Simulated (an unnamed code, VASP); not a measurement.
**MoP in two plane-wave programs**

Wanted: the spread between two codes on one cell, functional and k mesh. The cell is taken from a series of VASP runs on this material, whose earlier steps may have relaxed, scaled or displaced it; both programs get it as it stands.

Program: the unnamed code. Level of theory: plane waves, with VASP 6.6.1 beside it; relaxation of cell and atoms at PBEsol. Results are calculated unless marked as measured.

### Step 1. The starting structure

Symmetry: P-6m2, No. 187, hexagonal system. The conventional cell has a = 3.223 Å, b = 3.223 Å, c = 3.191 Å, α = 90.00°, β = 90.00°, γ = 120.00°. Nearest to Mo lie 6 P at 2.45 Å. Nearest to P lie 6 Mo at 2.45 Å. Farther neighbours are not listed.

Structure file:

```
Mo P
1.0
     3.22300    0.00000    0.00000
    -1.61150    2.79120    0.00000
     0.00000    0.00000    3.19100
Mo P
1 1
Direct
  0.00000 0.00000 0.00000
  0.33333 0.66667 0.50000
```

### Step 2. VASP: relaxation of cell and atoms, PBEsol

The relaxed volume is the usual yardstick between codes: its relative difference is about their pressure difference at one cell divided by the bulk modulus.

Lines of VASP's logs that name or quote its potential files are left out.

INCAR

```
SYSTEM = MoP
PREC = Accurate
ENCUT = 520
EDIFF = 1E-07
NELM = 100
ISMEAR = 1
SIGMA = 0.15
LREAL = .FALSE.
ALGO = Normal
GGA = PS
NBANDS = 15
LASPH = .TRUE.
LORBIT = 11
LWAVE = .FALSE.
LCHARG = .FALSE.
KPAR = 4
IBRION = 2
NSW = 50
ISIF = 3
EDIFFG = -0.005
```

POSCAR

```
MoP
1.0
    3.2230000000      0.0000000000      0.0000000000
   -1.6115000000      2.7911998764      0.0000000000
    0.0000000000      0.0000000000      3.1910000000
Mo P
1 1
Direct
    0.0000000000      0.0000000000      0.0000000000
    0.3333333333      0.6666666667      0.5000000000
```

KPOINTS

```
Automatic mesh
0
Gamma
18 18 16
0 0 0
```

PAW data sets: Mo_sv and P (PBE family, release 64).

Launch:

```console
$ mpirun -np 4 vasp_std
```

Numbers of over 12 decimals in the logs are rounded to 6 here.

The log of the run:

```text
[banner, memory and clock lines left out]
running    4 mpi-ranks, on    1 nodes
 distrk:  each k-point on    1 cores,    4 groups
 distr:  one band on    1 cores,    1 groups

 POSCAR found type information on POSCAR MoP
 POSCAR found :  2 types and       2 ions
|                                                                             |
|               ----> ADVICE to this user running VASP <----                  |
|                                                                             |
|     You enforced a specific xc type in the INCAR file but a different       |
|     [... a line on the potential file left out ...]
|     I HOPE YOU KNOW WHAT YOU ARE DOING!                                     |
|                                                                             |

 LDA part: xc-table for (Slater+PW92), standard interpolation
 POSCAR, INCAR and KPOINTS ok, starting setup
 FFT: planning ... GRIDC
 FFT: planning ... GRID_SOFT
 FFT: planning ... GRID
 WAVECAR not read
 entering main loop
       N       E                     dE             d eps       ncg     rms          rms(c)
DAV:   1     0.118303378501E+03    0.11830E+03   -0.99803E+03  9990   0.121E+03
DAV:   2    -0.176245280219E+02   -0.13593E+03   -0.13274E+03 12377   0.328E+02
DAV:   3    -0.201050507536E+02   -0.24805E+01   -0.24663E+01 12202   0.428E+01
DAV:   4    -0.201163157424E+02   -0.11265E-01   -0.11263E-01 12153   0.331E+00
DAV:   5    -0.201164110981E+02   -0.95356E-04   -0.95355E-04 12342   0.288E-01    0.227E+01
DAV:   6    -0.191093444356E+02    0.10071E+01   -0.42416E+00 10956   0.174E+01    0.520E+00
DAV:   7    -0.190625350708E+02    0.46809E-01   -0.20166E-01 10298   0.389E+00    0.396E+00
DAV:   8    -0.190473093455E+02    0.15226E-01   -0.34450E-02 12734   0.142E+00    0.299E-01
DAV:   9    -0.190471830092E+02    0.12634E-03   -0.65471E-04 10970   0.252E-01    0.193E-01
DAV:  10    -0.190471561826E+02    0.26827E-04   -0.22426E-04 12307   0.148E-01    0.314E-02
DAV:  11    -0.190471549894E+02    0.11932E-05   -0.15827E-05 11152   0.380E-02    0.189E-02
DAV:  12    -0.190471548119E+02    0.17758E-06   -0.62905E-07 12265   0.646E-03    0.263E-03
DAV:  13    -0.190471546988E+02    0.11303E-06   -0.22599E-08  5744   0.141E-03    0.587E-04
DAV:  14    -0.190471546866E+02    0.12223E-07   -0.36742E-09  5380   0.518E-04
   1 F= -.19047155E+02 E0= -.19046963E+02  d E =-.190472E+02
[...]
2 F= -.19031400E+02 E0= -.19031171E+02  d E =0.157549E-01
[...]
3 F= -.19051518E+02 E0= -.19051309E+02  d E =-.436346E-02
[...]
4 F= -.19051518E+02 E0= -.19051309E+02  d E =-.436353E-02
 curvature:  -0.15 expect dE=-0.110E-04 dE for cont linesearch -0.469E-06
 ZBRENT: accuracy reached
 trial: gam= 0.01344 g(F)=  0.330E-48 g(S)=  0.721E-04 ort =-0.287E-03 (trialstep = 0.865E+00)
 search vector abs. value=  0.692E-04
 bond charge predicted
       N       E                     dE             d eps       ncg     rms          rms(c)
DAV:   1    -0.190517516477E+02   -0.23343E-03   -0.78714E-03 10032   0.871E-01    0.903E-02
DAV:   2    -0.190515847987E+02    0.16685E-03   -0.28111E-04 11859   0.151E-01    0.358E-02
DAV:   3    -0.190515487686E+02    0.36030E-04   -0.71567E-05 11782   0.676E-02    0.998E-03
DAV:   4    -0.190515477543E+02    0.10143E-05   -0.39537E-06 11831   0.172E-02    0.729E-03
DAV:   5    -0.190515479221E+02   -0.16774E-06   -0.21584E-07 11443   0.375E-03    0.129E-03
DAV:   6    -0.190515479464E+02   -0.24271E-07   -0.18092E-08  5303   0.106E-03
   5 F= -.19051548E+02 E0= -.19051344E+02  d E =-.297287E-04
 trial-energy change:   -0.000030  1 .order   -0.000030   -0.000059   -0.000000
 step:   0.8705(harm=  0.8705)  dis= 0.00000  next Energy=   -19.051548 (dE=-0.297E-04)
 reached required accuracy - stopping structural energy minimisation
```

OUTCAR, selected parts (step 2):

```text
ion  position               nearest neighbor table
   1  0.000  0.000  0.000-   2 2.45   2 2.45   2 2.45   2 2.45   2 2.45   2 2.45
   2  0.333  0.667  0.500-   1 2.45   1 2.45   1 2.45   1 2.45   1 2.45   1 2.45

  LATTYP: Found a hexagonal cell.
 ALAT       =     3.2230000000
 C/A-ratio  =     0.9900713621

 Subroutine GETGRP returns: Found 12 space group operations
 (whereof 12 operations were pure point group operations)

The static configuration has the point symmetry D_3h.

 Found    333 irreducible k-points:

   k-points           NKPTS =    333   k-points in BZ     NKDIM =    333   number of bands    NBANDS=     15

   dimension x,y,z NGX =    24 NGY =   24 NGZ =   24
   dimension x,y,z NGXF=    48 NGYF=   48 NGZF=   48

   ENCUT  =  520.0 eV  38.22 Ry    6.18 a.u.   5.99  5.99  5.93*2*pi/ulx,y,z

   NELECT =      19.0000    total number of electrons

 k-points in reciprocal lattice and weights: Automatic mesh
   0.00000000  0.00000000  0.00000000       0.000
   0.05555556 -0.00000000  0.00000000       0.001
   0.11111111 -0.00000000  0.00000000       0.001
   0.16666667 -0.00000000  0.00000000       0.001
   0.22222222  0.00000000  0.00000000       0.001
   0.27777778 -0.00000000  0.00000000       0.001
   0.33333333 -0.00000000  0.00000000       0.001
   0.38888889 -0.00000000  0.00000000       0.001
   0.44444444  0.00000000  0.00000000       0.001
[...]
0.33333333  0.27777778  0.50000000       0.002
   0.33333333  0.33333333  0.50000000       0.000

 average (electrostatic) potential at core
       1 -69.5430       2 -77.0479

 E-fermi :  12.0335

 k-point     1 :       0.0000    0.0000    0.0000
  band No.  band energies     occupation
    ...
      5      -1.9755      2.00000
      6       7.7362      2.00000
      7       8.6889      2.00000
      8       8.6889      2.00000
      9      11.3647      2.00000
     10      12.3384     -0.01437
     11      12.3384     -0.01437
     12      16.2664      0.00000
     13      16.2664      0.00000
     14      17.6079      0.00000
    ...

 k-point     2 :       0.0556   -0.0000    0.0000
  band No.  band energies     occupation
    ...
      5      -1.9170      2.00000
      6       7.7190      2.00000
      7       8.6215      2.00000
      8       8.7398      2.00000
      9      10.9725      2.00000
     10      12.3141     -0.02372
     11      12.7755     -0.00000
     12      15.9987      0.00000
     13      16.1452      0.00000
     14      17.8241      0.00000
    ...

 k-point     3 :       0.1111   -0.0000    0.0000
  band No.  band energies     occupation
    ...
      5      -1.7444      2.00000
      6       7.5949      2.00000
      7       8.5169      2.00000
      8       8.8892      2.00000
      9      10.3623      2.00000
     10      12.2453     -0.06266
     11      13.5143     -0.00000
     12      15.3726      0.00000
     13      15.8353      0.00000
     14      18.3629      0.00000
    ...

  Total        0.0057609      0.0057609      0.0084703      0.0000000     -0.0000000      0.0000000
  in kB        0.3262664      0.3262664      0.4797091      0.0000000     -0.0000000      0.0000000
  external PRESSURE =       0.3774140 kB  Pullay stress =       0.0000000 kB

  energy-cutoff  :      520.00
  volume of cell :       28.29
      direct lattice vectors                 reciprocal lattice vectors
     3.207077243  0.000000000  0.000000000     0.311810388  0.180023812  0.000000000
    -1.603538622  2.777410365  0.000000000    -0.000000000  0.360047623 -0.000000000
    -0.000000000 -0.000000000  3.175992360     0.000000000 -0.000000000  0.314862218

 POSITION                                       TOTAL-FORCE (eV/Angst)
 -----------------------------------------------------------------------------------
     -1.60354      2.77741      0.00000        -0.000000     -0.000000      0.000000
     -0.00000      1.85161      1.58800         0.000000      0.000000     -0.000000
 -----------------------------------------------------------------------------------
    total drift:                               -0.000000      0.000000      0.000000

  FREE ENERGIE OF THE ION-ELECTRON SYSTEM (eV)
  ---------------------------------------------------
  free  energy   TOTEN  =       -19.0515479464 eV

  energy  without entropy=      -19.0509372535  energy(sigma->0) =      -19.05134438

 reached required accuracy - stopping structural energy minimisation

 total charge
# of ion       s       p       d       tot
------------------------------------------
    1        2.279   6.199   4.160  12.638
    2        1.010   1.511   0.000   2.521
--------------------------------------------------
tot          3.289   7.711   4.160  15.159

[... 3 further parts left out ...]
```

CONTCAR:

```
MoP
   1.00000000000000
     3.2070772432165122    0.0000000000000000    0.0000000000000000
    -1.6035386216082561    2.7774103645271779    0.0000000000000000
    -0.0000000000000000   -0.0000000000000000    3.1759923597325721
  Mo              P
     1     1
Direct
     0.0000000000000000    1.0000000000000000    0.0000000000000000
     0.3333333332999970    0.6666666667000030    0.5000000000000000
```

This run has no spin polarisation. Its electron count is odd, so without a moment it is a metal by construction. The PAW data sets were made with PBE, which is usual practice but a small mismatch for other functionals. The run keeps the 12 symmetry operations of its start, so it cannot find a distortion of lower symmetry.

### Step 3. The unnamed code: relaxation of cell and atoms, PBEsol

The unnamed code runs on its default PAW (the set named soft_2) files.

The same cell, functional, mesh and smearing now go to the unnamed code, which takes its cutoff from its data sets.

input.yaml

```yaml
crystal:
  lattice:
    - [3.223, 0.0, 0.0]
    - [-1.6115, 2.7911998764, 0.0]
    - [0.0, 0.0, 3.191]
  atoms:
    - { symbol: Mo, position: [0.0, 0.0, 0.0] }
    - { symbol: P, position: [0.3333333333, 0.6666666667, 0.5] }
hamiltonian:
  xc: pbesol
  pseudopotentials: { kind: paw }
kpoints:
  mp_grid: { grid: [18, 18, 16] }
scf:
  occupations: { method: methfessel_paxton, width: 0.15 }
relax:
  f_tol: 0.01
  max_steps: 60
  cell: { stress_tol: 0.05 }
output:
  forces: true
  stress: true
```

Launch:

```console
$ dft run input.yaml --threads 4 --pin off --max-ram 9216MiB --backend cpu --events-out ev --progress --plain --runs-dir out
```

The log of the run:

```text
Engine: dft, x86_64-unknown-linux-gnu
Pseudopotentials: kind: paw
Pseudopotential: Mo, paw, valence charge 14, recommended cutoff 420 eV (normal), Mo.paw
Pseudopotential: P, paw, valence charge 5, recommended cutoff 420 eV (normal), P.paw
Functional definition: PBEsol
  exchange = pbesol_x
  correlation = pbesol_c
Crystal: 2 atoms, lattice volume = 28.706 Å³
Basis set: ecut = 420 eV, 551 PW (Γ), exchange–correlation on 48×48×48 points (8 copies of the dense FFT grid, shifted against one another)
Bands: 14, of which v1, the nominal top of the filled ones, is band 10 counted from 1 (9 counted from 0)
Symmetry: 12 space group operations
Space group: P-6m2 (ITA 187), of the structure as read, at distance tolerance 3.1e-5 Å
k-points: 333 of 5184 (time reversal used)
Non-local potential: Mo, projectors of the file, l = 0: 3, l = 1: 2, l = 2: 2, l = 3: 1
Non-local potential: P, projectors of the file, l = 0: 2, l = 1: 2, l = 2: 2
PAW form: soft (Blöchl's): semilocal exchange-correlation on the pseudo side does not see the compensation charge
PAW frozen core: Mo, regenerated for the run's functional, and the local potential with it (the file was generated under x = pbe(κ = 0.804, μ = 0.219515), c = pbe(β = 0.066725))
PAW frozen core: P, regenerated for the run's functional, and the local potential with it (the file was generated under x = pbe(κ = 0.804, μ = 0.219515), c = pbe(β = 0.066725))
PAW one-centre angular grid: Mo, 590 points (default); XC on 64 Gauss nodes
PAW one-centre angular grid: P, 110 points (default); XC on 64 Gauss nodes
Initial density: superposition of atomic densities (neutral atoms: chi_scale 0, normalization atom), corrected by the library's trained network
Initial wavefunctions: pseudopotential atomic-orbital guess
Functional: x = pbesol(κ = 0.804, μ = 0.123457), c = pbesol(β = 0.046)
SCF iter   1: F=—  HF=-5639.031863 eV  |F-HF|=—  |Δ(HF+E_count)|=         —  Δρ=7.48e-3  dr2=6.95e-3  ethr=1.77e-3  ⟨swp⟩=5.0  Hψ=27186  notcnv=0
preconditioner: auto → none  [metal: Δε(μ)=0.010 eV  Ē_g=8.826 eV  σ=0.150 eV  W_gap=0.06  n_scr=8 (ndim 8)  ℏωp=23.0 eV  f_vac=0.000  D(μ)=0.88/eV (n_scr^D=8)  sad-step TF]
SCF iter   2: F=—  HF=-5639.031514 eV  |F-HF|=—  |Δ(HF+E_count)|=   3.49e-4  S|Δr|=    0.00e0  Δρ=4.30e-3  dr2=2.49e-3  ethr=3.66e-5  ⟨swp⟩=1.1  Hψ=7353  notcnv=0
SCF iter   3: F=—  HF=-5639.031494 eV  |F-HF|=—  |Δ(HF+E_count)|=   2.00e-5  S|Δr|=    0.00e0  Δρ=2.15e-4  dr2=7.57e-6  ethr=1.31e-5  ⟨swp⟩=2.3  Hψ=6821  notcnv=0
SCF iter   4: F=—  HF=-5639.031494 eV  |F-HF|=—  |Δ(HF+E_count)|=   4.41e-7  S|Δr|=    0.00e0  Δρ=3.87e-5  dr2=2.74e-7  ethr=3.98e-8  ⟨swp⟩=2.4  Hψ=7620  notcnv=0
SCF iter   5: F=-5639.031494 eV  HF=-5639.031494 eV  |F-HF|=7.21e-9  |Δ(HF+E_count)|=   1.74e-8  S|Δr|=    0.00e0  Δρ=6.79e-6  dr2=1.12e-8  ethr=5.26e-10  ⟨swp⟩=4.6  Hψ=14760  notcnv=0
SCF 1 converged in 5 iterations: F = -5639.031494 eV  dr2 = 1.12e-8
  greatest PAW one-centre occupation: 0.999 electrons in one spin orbital (limit 2), on the Mo atom at site 0 (counted from 0), in its partial waves of l = 0
relax step   1: F+E_penalty+E_count = -5639.03149380 eV  Δ(F+E_penalty+E_count) = +0.000e0 eV  max|allowed force component| = 1.850e-17 eV/Å  Δτ_max = 0.0000 Å  P = -3.712 GPa  Ω = 28.706 Å³  (5 SCF iters, dr2 threshold 1.00e-7 eV, accepted)
[...]
relax step   2: F+E_penalty+E_count = -5639.03629928 eV  Δ(F+E_penalty+E_count) = -4.805e-3 eV  max|allowed force component| = 9.252e-18 eV/Å  Δτ_max = 0.0000 Å  P = +1.096 GPa  Ω = 28.111 Å³  energy of the carried Pulay correction = +1.272e-4 eV  (4 SCF iters, dr2 threshold 2.00e-7 eV, accepted)
[...]
relax step   3: F+E_penalty+E_count = -5639.03684357 eV  Δ(F+E_penalty+E_count) = -5.443e-4 eV  max|allowed force component| = 9.252e-17 eV/Å  Δτ_max = 0.0000 Å  P = +0.031 GPa  Ω = 28.259 Å³  energy of the carried Pulay correction = +9.654e-5 eV  (4 SCF iters, dr2 threshold 2.00e-7 eV, accepted)
[...]
relax step   4: F+E_penalty+E_count = -5639.03689788 eV  Δ(F+E_penalty+E_count) = -5.431e-5 eV  max|allowed force component| = 0.000e0 eV/Å  Δτ_max = 0.0000 Å  P = -0.001 GPa  Ω = 28.254 Å³  energy of the carried Pulay correction = +9.711e-5 eV  (3 SCF iters, dr2 threshold 2.00e-7 eV, accepted)
[...]
relax step   5: F+E_penalty+E_count = -5639.03680591 eV  Δ(F+E_penalty+E_count) = +9.198e-5 eV  max|allowed force component| = 0.000e0 eV/Å  Δτ_max = 0.0000 Å  P = -0.003 GPa  Ω = 28.254 Å³  stress off target by 6.22e-3 GPa  SCF on the basis re-selected at this cell (its energy is not comparable with the rows above)  (4 SCF iters)
basis re-selected at this cell: Δ(F+E_penalty+E_count) = +9.198e-5 eV, ΔP = -0.002 GPa vs the last step (what re-selecting the basis moved, of the pressure what is left beyond the Pulay correction that the steps carried, after the strain that the cell walked since its last selection, with what the two solves' SCF thresholds leave and, on support functions, any second-order correction that the steps lacked; it is no measure of the basis error at this ecutwfc). This SCF's stress stands 6.22e-3 GPa from its target on what of the cell is left free (relax.cell.stress_tol is 5.00e-2 GPa) and its largest allowed force component is 0.00e0 eV/Å (relax.f_tol is 1.00e-2 eV/Å): [rest of the remark cut]
SCF converged after 4 iterations
Stability not checked: this state was not tested for a lower state beside it, because cold or Methfessel-Paxton smearing, or corrected tetrahedra, fill the levels in a way that the test cannot read (fill_not_monotonic; see scf.lower_state_search)
Free energy (F): -5639.036806 eV
Harris-Foulkes:  -5639.036806 eV  (|F-HF|=1.82e-12)
Internal energy: -5639.036184 eV  (E = F + TS)
E sigma→0 (E₀):  -5639.036650 eV
Entropy (-TS):   -0.000622 eV (-0.311 meV/atom)
Fermi energy:    17.466397 eV
Step filling:    the computed levels leave a gap of 0.0100 eV = 0.1 smearing widths at the electron count; against every level under it full and every level over it empty, smearing changes F+E_penalty+E_count by -0.139 meV and its σ→0 estimate by +0.016 meV
--- Per-component energies (eV) ---
  E_band       = -58.416064
  E_kinetic    = 518.298150
  E_local      = -1015.592736  (includes V_loc(G=0)·N_el)
  E_nonlocal   = 178.507239
  E_hartree    = 353.320700
  E_xc         = -246.414942
  E_vxc        = -293.135603  (∫ρ·V_xc dr)
  E_paw        = -3698.270110  (= ΣΔE_a)
  E_vpaw       = -153.134555  (= ΣTr[D̂ρ^β])
  E_aug_tail   = 0.000045  (compensation charges beyond the density's cutoff)
  E_ewald      = -1729.139927
  E_core_change = 0.255395  (= ΣΔE_core)
  E_smearing   = -0.000622  (= −TS)
  E_closure    = 0.000000  (closes the sum)
  Σ components = -5639.036806   (vs F -5639.036806, Δ=0.00e0)
--- Forces (eV/Å), atoms counted from 1 ---
  atom   1  Mo     0.00000000    -0.00000000     0.00000000
  atom   2  P      0.00000000    -0.00000000     0.00000000
  max |Σ_I F_I| component: 1.48e-16 eV/Å
--- Stress (GPa, compression-positive) ---
       -0.006219       0.000000       0.000000
        0.000000      -0.006219       0.000000
        0.000000       0.000000       0.002290
  P = ⅓ Tr σ = -0.0034 GPa (-0.034 kbar)
--- Relaxed structure (4 steps of the walk, 4 accepted, 1 SCFs on fresh bases) ---
  F+E_penalty+E_count = -5639.03680591 eV   max|allowed force component| = 0.000e0 eV/Å   (the final SCF, on the basis selected at the relaxed cell)
  cell:  # Å, volume = 28.2539 Å³
    - [3.205753, 0, 0.0]
    - [-1.602877, 2.776264, 0.0]
    - [0.0, 0.0, 3.174592]
  atoms:
    - { symbol: Mo, position: [0.0, -3.700743415524894e-17, 0.0] }
    - { symbol: P, position: [0.333333, 0.666667, 0.5] }
```

Wall time 16 s (4 threads of Intel Xeon Platinum 8488C (Sapphire Rapids), shared host); peak memory 0.51 GiB.

### Step 4. Side by side

Known differences besides the potentials themselves: both relaxations stop at a tolerance, which leaves soft axes loose, and VASP keeps its plane-wave basis; the cutoff is 420 eV in the unnamed code and 520 eV in VASP; the unnamed code makes its cores anew for this functional, VASP keeps those of its PBE data sets; the unnamed code adds a Pulay correction to the stress that steers its cell, VASP none. Total energies have different zeros and are not compared.

Compared:

```
                                         quantity  unnamed  VASP  difference
                                      volume (Å³)   28.25  28.29     -0.13 %
edge a after relaxation, in the typed setting (Å)   3.206  3.207     -0.04 %
edge c after relaxation, in the typed setting (Å)   3.175  3.176     -0.04 %
```

The walks stopped with 0.00 GPa left in the unnamed code and 0.04 GPa in VASP; each walk ends within a tolerance, so the volume difference is uncertain by about these residues over the bulk modulus, most in soft cells.

### Step 5. What came out

```yaml
difference_in_volume_relaxation_of_cell_and_atoms_pbesol: -0.13 %
```

In words: The difference in volume is -0.13 % (relaxation of cell and atoms, PBEsol), within the 1.2 % picked in this series as the mark of a large difference, as far as the stopping tolerances let one tell. Such differences can come from data sets, numerical settings and the points named under the comparisons, not from the functional's error against experiment.

[Lines on the potential files, build, host, timing and source positions are cut from VASP's logs without a mark.]

[Logs are printed without paths, hosts, clocks, repeated set-up lines and the standing remarks that a program may print on its own settings, such as how far it seeks lower states.]

[Hosts, paths, dates, database ids (printed as entryN), source tags and the programs' standing remarks are cut or masked in the printed files.]
